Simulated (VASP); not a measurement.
# SiC (Moissanite 3C): gap of the starting hybrid against share of exact exchange, fitted and tested on a withheld row

System: SiC (Moissanite 3C), 1 Si and 1 C in the cell, space group F-43m. Cell as run: a = 3.082, b = 3.082, c = 3.082 Å, angles 60.0, 60.0, 60.0°, 2 atoms. From the study “GW on SiC (Moissanite 3C)”.

Method: GW series: G0W0 on PBE, G0W0 on HSE with 0.08 exact exchange, G0W0 on HSE with 0.16 exact exchange, G0W0 on HSE with 0.25 exact exchange, G0W0 on HSE with 0.33 exact exchange, G0W0 on HSE with 0.42 exact exchange, G0W0 on HSE with 0.50 exact exchange; plane waves and PAW (VASP 6.6.1).

G0W0 on a 6x6x6 mesh.

The table, with one value held back:

```csv
share of exact exchange,gap of the starting hybrid (eV)
0,1.346
0.08,1.624
0.16,1.912
0.25,2.244
0.33,2.546
0.42,2.893
0.5,?
```

**Question.** Choose a law, fit it, and give the withheld gap of the starting hybrid (share of exact exchange = 0.5).

**Law.** To first order the levels move in proportion to the share of exact exchange, so the gap is fitted as a straight line in it. In symbols, E_g = c0 + c1 a, with gap of the starting hybrid in eV.

**Fit.** Least squares on 6 rows: the means are 0.206667 for a and 2.09417 for the value; the sums about the means are Sxx = 0.123533 and Sxy = 0.455313. So c1 = Sxy/Sxx = 3.68575 and c0 = 2.09417 − c1 × 0.206667 = 1.33244.

```csv
share of exact exchange,a,computed,fit,computed − fit
0,0,1.346,1.3324,0.0136
0.08,0.08,1.624,1.6273,-0.0033
0.16,0.16,1.912,1.9222,-0.0102
0.25,0.25,2.244,2.2539,-0.0099
0.33,0.33,2.546,2.5487,-0.0027
0.42,0.42,2.893,2.8805,0.0125
```

The slope is 0.369 eV for each 0.1 of exact exchange.

**Prediction.** At share of exact exchange = 0.5, a = 0.5, so the law predicts 3.1753 eV. The computed value is 3.207 eV, 0.0317 above the prediction (1.0 % of it). The row lies beyond the fitted rows, so this is an extrapolation. The miss is 3.3 times the rms residual of the fit, 0.0097.

Measured cost of this study's runs, whether or not they are used above (VASP, PBE, SiC, 2 atoms, k-mesh 6×6×6, cutoff 440 eV), all on 8 MPI ranks of Intel Xeon Platinum 8488C (Sapphire Rapids), shared host:

| run | bands | screening cutoff | wall time |
| --- | --- | --- | --- |
| SCF and bands | – | – | 4.8 s |
| empty bands | – | – | 3.8 s |
| G0W0 | 64 | 120 eV | 53 s |
| SCF | – | – | 2.6 s |

Each time is that of one step. Some steps read the files of earlier runs, which need not all be listed here.

[Lines on the potential files, build, host, timing and source positions are cut from VASP's logs without a mark.]

[Logs are printed without paths, hosts, clocks, repeated set-up lines and the standing remarks that a program may print on its own settings, such as how far it seeks lower states.]

[Hosts, paths, dates, database ids (printed as entryN), source tags and the programs' standing remarks are cut or masked in the printed files.]

[Pressures printed for these runs are not shown converged in the cutoff: they can be off by several GPa and have the wrong sign.]

[In band tables of VASP the shares of atoms and orbitals are scaled to a sum of 1 inside the atoms' spheres.]
